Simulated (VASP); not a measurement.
```
CELL_PARAMETERS angstrom
      0.00000     2.23929     2.23929
      2.23929     0.00000     2.23929
      2.23929     2.23929     0.00000
ATOMIC_POSITIONS crystal
  Ta 0.00000 0.00000 0.00000
  C  0.50000 0.50000 0.50000
```

Computed with PBE GGA, VASP's PBE PAW potentials (set 64) (plane waves; VASP 6.6.1). Settings: 650 eV cut-off, 13×13×13 Γ-centred mesh, first-order Methfessel-Paxton smearing of 0.10 eV, potentials Ta_pv C.

Finite-difference elastic constants of metals are sensitive to mesh and smearing; shear constants can be off by tens of GPa.

Question: Give the elastic stiffness tensor with the ions relaxed (GPa, in the frame of the cell).

Answer: 
```tsv
	xx	yy	zz	yz	xz	xy
xx	765	105	105	0.0	0.0	0.0
yy	105	765	105	0.0	0.0	0.0
zz	105	105	765	0.0	0.0	0.0
yz	0.0	0.0	0.0	183	0.0	0.0
xz	0.0	0.0	0.0	0.0	183	0.0
xy	0.0	0.0	0.0	0.0	0.0	183
```

Question: Predict the Hill bulk modulus, Hill shear modulus, Young's modulus, Poisson's ratio.

Answer: 
| Property | Value |
|---|---|
| Hill bulk modulus | 325 GPa |
| Hill shear modulus | 232 GPa |
| Young's modulus | 562 GPa |
| Poisson's ratio | 0.212 |

Measured: C11 550 GPa (computed value off by +39.0 %), C12 150 GPa (computed value off by -29.8 %), C44 190 GPa (computed value off by -3.9 %), as given by Zhigang Wu et al., Physical Review B (2005), arXiv:cond-mat/0412374. The calculation is for a static lattice, while the measured C11, C12, C44 hold thermal and zero-point effects, which are part of the difference.

The compound is TaC in the rock salt structure. It was relaxed first. The electron count is odd and the run is not spin-polarised, which forces a metal.
